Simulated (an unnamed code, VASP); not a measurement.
# BaGaSnH in two plane-wave programs, part 2 of 2

Wanted: the spread between two codes on one cell, functional and k mesh. The cell is taken from a series of runs on this material, whose earlier steps may have relaxed, scaled, displaced or heated it; both programs get it as it stands.

VASP 6.6.1 and the unnamed code.

So far: Starting point; VASP: relaxation of cell and atoms, PBEsol.

## (3) the unnamed code: relaxation of cell and atoms, PBEsol

Level of this step: the unnamed code beside VASP: Kohn-Sham DFT, plane waves, PBEsol (unnamed code).

The unnamed code runs on its default PAW (the set named soft_2) files.

The same cell, functional and mesh now go to the unnamed code, which takes its cutoff from its data sets.

input.yaml reads:

```yaml
crystal:
  lattice:
    - [4.5302314364, 0.0, 0.0]
    - [-2.2651157182, 3.9232955089, 0.0]
    - [0.0, 0.0, 5.2150466785]
  atoms:
    - { symbol: Ba, position: [0.3333333333, 0.6666666667, 0.0002650241] }
    - { symbol: Ga, position: [0.0, 0.0, 0.5835485067] }
    - { symbol: Sn, position: [0.6666666667, 0.3333333333, 0.4569774469] }
    - { symbol: H, position: [0.0, 0.0, 0.9155090222] }
kpoints:
  mp_grid: { grid: [9, 9, 8] }
hamiltonian:
  xc: pbesol
scf:
  occupations: { method: fixed }
output:
  forces: true
  stress: true
  eigenvalues: true
relax:
  adjacent_minimum: "off"
  f_tol: 0.001
  max_steps: 60
  cell: { stress_tol: 0.01 }
```

On the command line:

```bash
dft run input.yaml --threads 2 --pin off --max-ram 5120MiB --backend cpu --events-out ev --progress --plain --runs-dir out
```

Numbers of over 12 decimals in the logs are rounded to 6 here.

Log:

```text
Engine: dft, x86_64-unknown-linux-gnu
Pseudopotentials: kind: paw
Pseudopotential: Ba, paw, valence charge 10, recommended cutoff 420 eV (normal), Ba.paw
Pseudopotential: Ga, paw, valence charge 13, recommended cutoff 420 eV (normal), Ga.paw
Pseudopotential: Sn, paw, valence charge 14, recommended cutoff 420 eV (normal), Sn.paw
Pseudopotential: H, paw, valence charge 1, recommended cutoff 420 eV (normal), H.paw
Functional definition: PBEsol
  exchange = pbesol_x
  correlation = pbesol_c
Crystal: 4 atoms, lattice volume = 92.689 Å³
Basis set: ecut = 420 eV, 1811 PW (Γ), exchange–correlation on 64×64×72 points (8 copies of the dense FFT grid, shifted against one another)
Bands: 23, of which v1, the nominal top of the filled ones, is band 19 counted from 1 (18 counted from 0)
Symmetry: 6 space group operations
Space group: P3m1 (ITA 156), of the structure as read, at distance tolerance 4.5e-5 Å
k-points: 81 of 648 (time reversal used)
Non-local potential: Ba, projectors of the file, l = 0: 3, l = 1: 2, l = 2: 2, l = 3: 2
Non-local potential: Ga, projectors of the file, l = 0: 2, l = 1: 2, l = 2: 3, l = 3: 1
Non-local potential: Sn, projectors of the file, l = 0: 2, l = 1: 2, l = 2: 2, l = 3: 2
Non-local potential: H, projectors of the file, l = 0: 2, l = 1: 1
PAW form: soft (Blöchl's): semilocal exchange-correlation on the pseudo side does not see the compensation charge
PAW frozen core: Ba, regenerated for the run's functional, and the local potential with it (the file was generated under x = pbe(κ = 0.804, μ = 0.219515), c = pbe(β = 0.066725))
PAW frozen core: Ga, regenerated for the run's functional, and the local potential with it (the file was generated under x = pbe(κ = 0.804, μ = 0.219515), c = pbe(β = 0.066725))
PAW frozen core: Sn, regenerated for the run's functional, and the local potential with it (the file was generated under x = pbe(κ = 0.804, μ = 0.219515), c = pbe(β = 0.066725))
PAW one-centre angular grid: Ba, 194 points (default); XC on 64 Gauss nodes
PAW one-centre angular grid: Ga, 590 points (default); XC on 64 Gauss nodes
PAW one-centre angular grid: Sn, 590 points (default); XC on 64 Gauss nodes
PAW one-centre angular grid: H, 110 points (default); XC on 64 Gauss nodes
Initial density: superposition of atomic densities (neutral atoms: chi_scale 0, normalization atom), corrected by the library's trained network
Initial wavefunctions: pseudopotential atomic-orbital guess
Functional: x = pbesol(κ = 0.804, μ = 0.123457), c = pbesol(β = 0.046)
SCF iter   1: F=—  HF=-15573.466550 eV  |F-HF|=—  |Δ(HF+E_count)|=         —  Δρ=4.19e-3  dr2=1.61e-2  ethr=1.77e-3  ⟨swp⟩=5.0  Hψ=7639  notcnv=0  defer=150
preconditioner: auto → Resta (q_TF=auto, 2.352 Å⁻¹)  ε∞=3.2  [insulator: Δε(μ)=0.328 eV  Ē_g=15.704 eV  n_scr=20 (ndim 8)  ℏωp=23.1 eV  f_vac=0.000  ε∞_Penn≈3.2]
SCF iter   2: F=—  HF=-15573.459903 eV  |F-HF|=—  |Δ(HF+E_count)|=   6.65e-3  Δρ=2.02e-3  dr2=4.02e-3  ethr=4.24e-5  ⟨swp⟩=2.2  Hψ=3280  notcnv=0  defer=157
SCF iter   3: F=—  HF=-15573.458978 eV  |F-HF|=—  |Δ(HF+E_count)|=   9.24e-4  Δρ=4.64e-4  dr2=1.86e-4  ethr=1.06e-5  ⟨swp⟩=3.0  Hψ=3637  notcnv=0  defer=157
SCF iter   4: F=—  HF=-15573.458887 eV  |F-HF|=—  |Δ(HF+E_count)|=   9.16e-5  Δρ=1.67e-4  dr2=3.28e-5  ethr=4.89e-7  ⟨swp⟩=2.0  Hψ=3406  notcnv=0  defer=157
SCF iter   5: F=—  HF=-15573.458891 eV  |F-HF|=—  |Δ(HF+E_count)|=   4.32e-6  Δρ=8.45e-5  dr2=7.53e-6  ethr=8.64e-8  ⟨swp⟩=2.0  Hψ=3322  notcnv=0  defer=43
SCF iter   6: F=—  HF=-15573.458886 eV  |F-HF|=—  |Δ(HF+E_count)|=   4.73e-6  Δρ=2.68e-5  dr2=6.54e-7  ethr=1.98e-8  ⟨swp⟩=2.0  Hψ=2916  notcnv=0  defer=42
SCF iter   7: F=-15573.458886 eV  HF=-15573.458886 eV  |F-HF|=1.19e-8  |Δ(HF+E_count)|=   1.46e-8  Δρ=6.85e-6  dr2=4.28e-8  ethr=2.63e-10  ⟨swp⟩=8.7  Hψ=11638  notcnv=0
SCF 1 converged in 7 iterations: F = -15573.458886 eV  dr2 = 4.28e-8
  greatest PAW one-centre occupation: 0.994 electrons in one spin orbital (limit 2), on the Ga atom at site 1 (counted from 0), in its partial waves of l = 2
relax step   1: F+E_penalty+E_count = -15573.45888623 eV  Δ(F+E_penalty+E_count) = +0.000e0 eV  max|allowed force component| = 2.644e-3 eV/Å  Δτ_max = 0.0000 Å  P = -0.003 GPa  Ω = 92.689 Å³  (7 SCF iters, dr2 threshold 1.00e-7 eV, accepted)
[...]
relax step   2: F+E_penalty+E_count = -15573.45888971 eV  Δ(F+E_penalty+E_count) = -3.474e-6 eV  max|allowed force component| = 3.017e-3 eV/Å  Δτ_max = 0.0009 Å  P = +0.006 GPa  Ω = 92.670 Å³  energy of the carried Pulay correction = +4.261e-6 eV  (6 SCF iters, dr2 threshold 4.37e-10 eV, rejected (line search))
[...]
relax step   3: F+E_penalty+E_count = -15573.45888775 eV  Δ(F+E_penalty+E_count) = -1.512e-6 eV  max|allowed force component| = 1.281e-3 eV/Å  Δτ_max = 0.0005 Å  P = +0.001 GPa  Ω = 92.684 Å³  energy of the carried Pulay correction = +1.109e-6 eV  (7 SCF iters, accepted)
[...]
relax step   4: F+E_penalty+E_count = -15573.45888819 eV  Δ(F+E_penalty+E_count) = -4.486e-7 eV  max|allowed force component| = 1.619e-4 eV/Å  Δτ_max = 0.0002 Å  P = +0.000 GPa  Ω = 92.684 Å³  energy of the carried Pulay correction = +1.221e-6 eV  (5 SCF iters, dr2 threshold 1.03e-10 eV, accepted)
[...]
relax step   5: F+E_penalty+E_count = -15573.45888463 eV  Δ(F+E_penalty+E_count) = +3.566e-6 eV  max|allowed force component| = 1.591e-4 eV/Å  Δτ_max = 0.0000 Å  P = +0.000 GPa  Ω = 92.684 Å³  stress off target by 1.25e-3 GPa  SCF on the basis re-selected at this cell (its energy is not comparable with the rows above)  (7 SCF iters)
basis re-selected at this cell: Δ(F+E_penalty+E_count) = +3.566e-6 eV, ΔP = -0.000 GPa vs the last step (what re-selecting the basis moved, of the pressure what is left beyond the Pulay correction that the steps carried, after the strain that the cell walked since its last selection, with what the two solves' SCF thresholds leave and, on support functions, any second-order correction that the steps lacked; it is no m [...]
SCF converged after 7 iterations
Free energy (F): -15573.458885 eV
Harris-Foulkes:  -15573.458885 eV  (|F-HF|=5.46e-12)
Internal energy: -15573.458885 eV  (E = F + TS)
E sigma→0 (E₀):  -15573.458885 eV
Fermi energy:    8.826882 eV
--- Per-component energies (eV) ---
  E_band       = -189.830191
  E_kinetic    = 487.011462
  E_local      = -3587.666309  (includes V_loc(G=0)·N_el)
  E_nonlocal   = 453.876897
  E_hartree    = 1782.149791
  E_xc         = -624.370046
  E_vxc        = -303.549790  (∫ρ·V_xc dr)
  E_paw        = -11155.660223  (= ΣΔE_a)
  E_vpaw       = -803.800709  (= ΣTr[D̂ρ^β])
  E_aug_tail   = -0.001286  (compensation charges beyond the density's cutoff)
  E_ewald      = -2930.098422
  E_core_change = 1.299251  (= ΣΔE_core)
  E_smearing   = -0.000000  (= −TS)
  E_closure    = 0.000000  (closes the sum)
  Σ components = -15573.458885   (vs F -15573.458885, Δ=0.00e0)
--- Forces (eV/Å), atoms counted from 1 ---
  atom   1  Ba     0.00000000     0.00000000    -0.00006934
  atom   2  Ga     0.00000000     0.00000000    -0.00007017
  atom   3  Sn    -0.00000000    -0.00000000    -0.00001973
  atom   4  H     -0.00000000    -0.00000000     0.00015902
  max |Σ_I F_I| component: 2.19e-7 eV/Å
--- Stress (GPa, compression-positive) ---
        0.001253      -0.000000      -0.000000
       -0.000000       0.001253      -0.000000
       -0.000000      -0.000000      -0.001055
  P = ⅓ Tr σ = 0.0005 GPa (0.005 kbar)
--- Band table (eV; the first three rows and the last of 81) ---
  k-point 0: bands = [... 15 lower, 4.3605, 7.6276, 8.2373, 8.2373, 9.4586, 11.9688, 11.9688, 12.2980]
  k-point 1: bands = [... 15 lower, 4.1898, 7.7268, 8.2995, 8.2995, 9.5250, 11.4652, 11.4652, 12.1557]
  k-point 2: bands = [... 15 lower, 3.7821, 8.0001, 8.4728, 8.4728, 9.6156, 10.8538, 10.8538, 11.7198]
  k-point 80: bands = [... 15 lower, 1.9281, 5.3162, 6.4911, 8.0242, 11.6364, 12.3929, 12.4277, 13.1280]
--- Relaxed structure (4 steps of the walk, 3 accepted, 1 SCFs on fresh bases) ---
  F+E_penalty+E_count = -15573.45888463 eV   max|allowed force component| = 1.591e-4 eV/Å   (the final SCF, on the basis selected at the relaxed cell)
  cell:  # Å, volume = 92.6837 Å³
    - [4.530183, 0.0, 0.0]
    - [-2.265092, 3.923254, 0]
    - [0.0, 0, 5.214844]
  atoms:
    - { symbol: Ba, position: [0.333333, 0.666667, 0.000237204] }
    - { symbol: Ga, position: [0, 0, 0.583614] }
    - { symbol: Sn, position: [0.666667, 0.333333, 0.456918] }
    - { symbol: H, position: [0, 0, 0.915531] }
```

It took 16 s on 2 threads of AMD EPYC 9R45 (Zen 5), shared host; peak memory 0.55 GiB.

Reading the cycles: dr2 is the Hartree energy of the density residual (eV), the measure of convergence; HF is the Harris–Foulkes estimate of the energy, which meets the free energy F at convergence.

## (4) Differences

Known differences besides the potentials themselves: fixed occupations in the unnamed code, narrow Gaussian smearing in VASP; the cutoff is 420 eV in the unnamed code and 500 eV in VASP; the unnamed code makes its cores anew for this functional, VASP keeps those of its PBE data sets; the unnamed code adds a Pulay correction to the stress that steers its cell, VASP none. Total energies have different zeros and are not compared.

Compared:

```csv
quantity,unnamed code,VASP,difference
volume (Å³),92.68,93.52,-0.89 %
"edge a after relaxation, in the typed setting (Å)",4.530,4.538,-0.16 %
"edge c after relaxation, in the typed setting (Å)",5.215,5.244,-0.56 %
```

## (5) Results

| Property | Result |
| --- | --- |
| difference in volume (relaxation of cell and atoms, PBEsol) | -0.89 % |

What this shows: The difference in volume is -0.89 % (relaxation of cell and atoms, PBEsol), within the 1.2 % picked in this series as the mark of a large difference, as far as the stopping tolerances let one tell. 1 further pair of this series is not shown here. How closely two codes agree says nothing of how well the functional describes the real material.

[Lines on the potential files, build, host, timing and source positions are cut from VASP's logs without a mark.]

[Logs are printed without paths, hosts, clocks, repeated set-up lines and the standing remarks that a program may print on its own settings, such as how far it seeks lower states.]

[Hosts, paths, dates, database ids (printed as entryN), source tags and the programs' standing remarks are cut or masked in the printed files.]

[VASP runs that did not converge can be left out without a line of their own.]
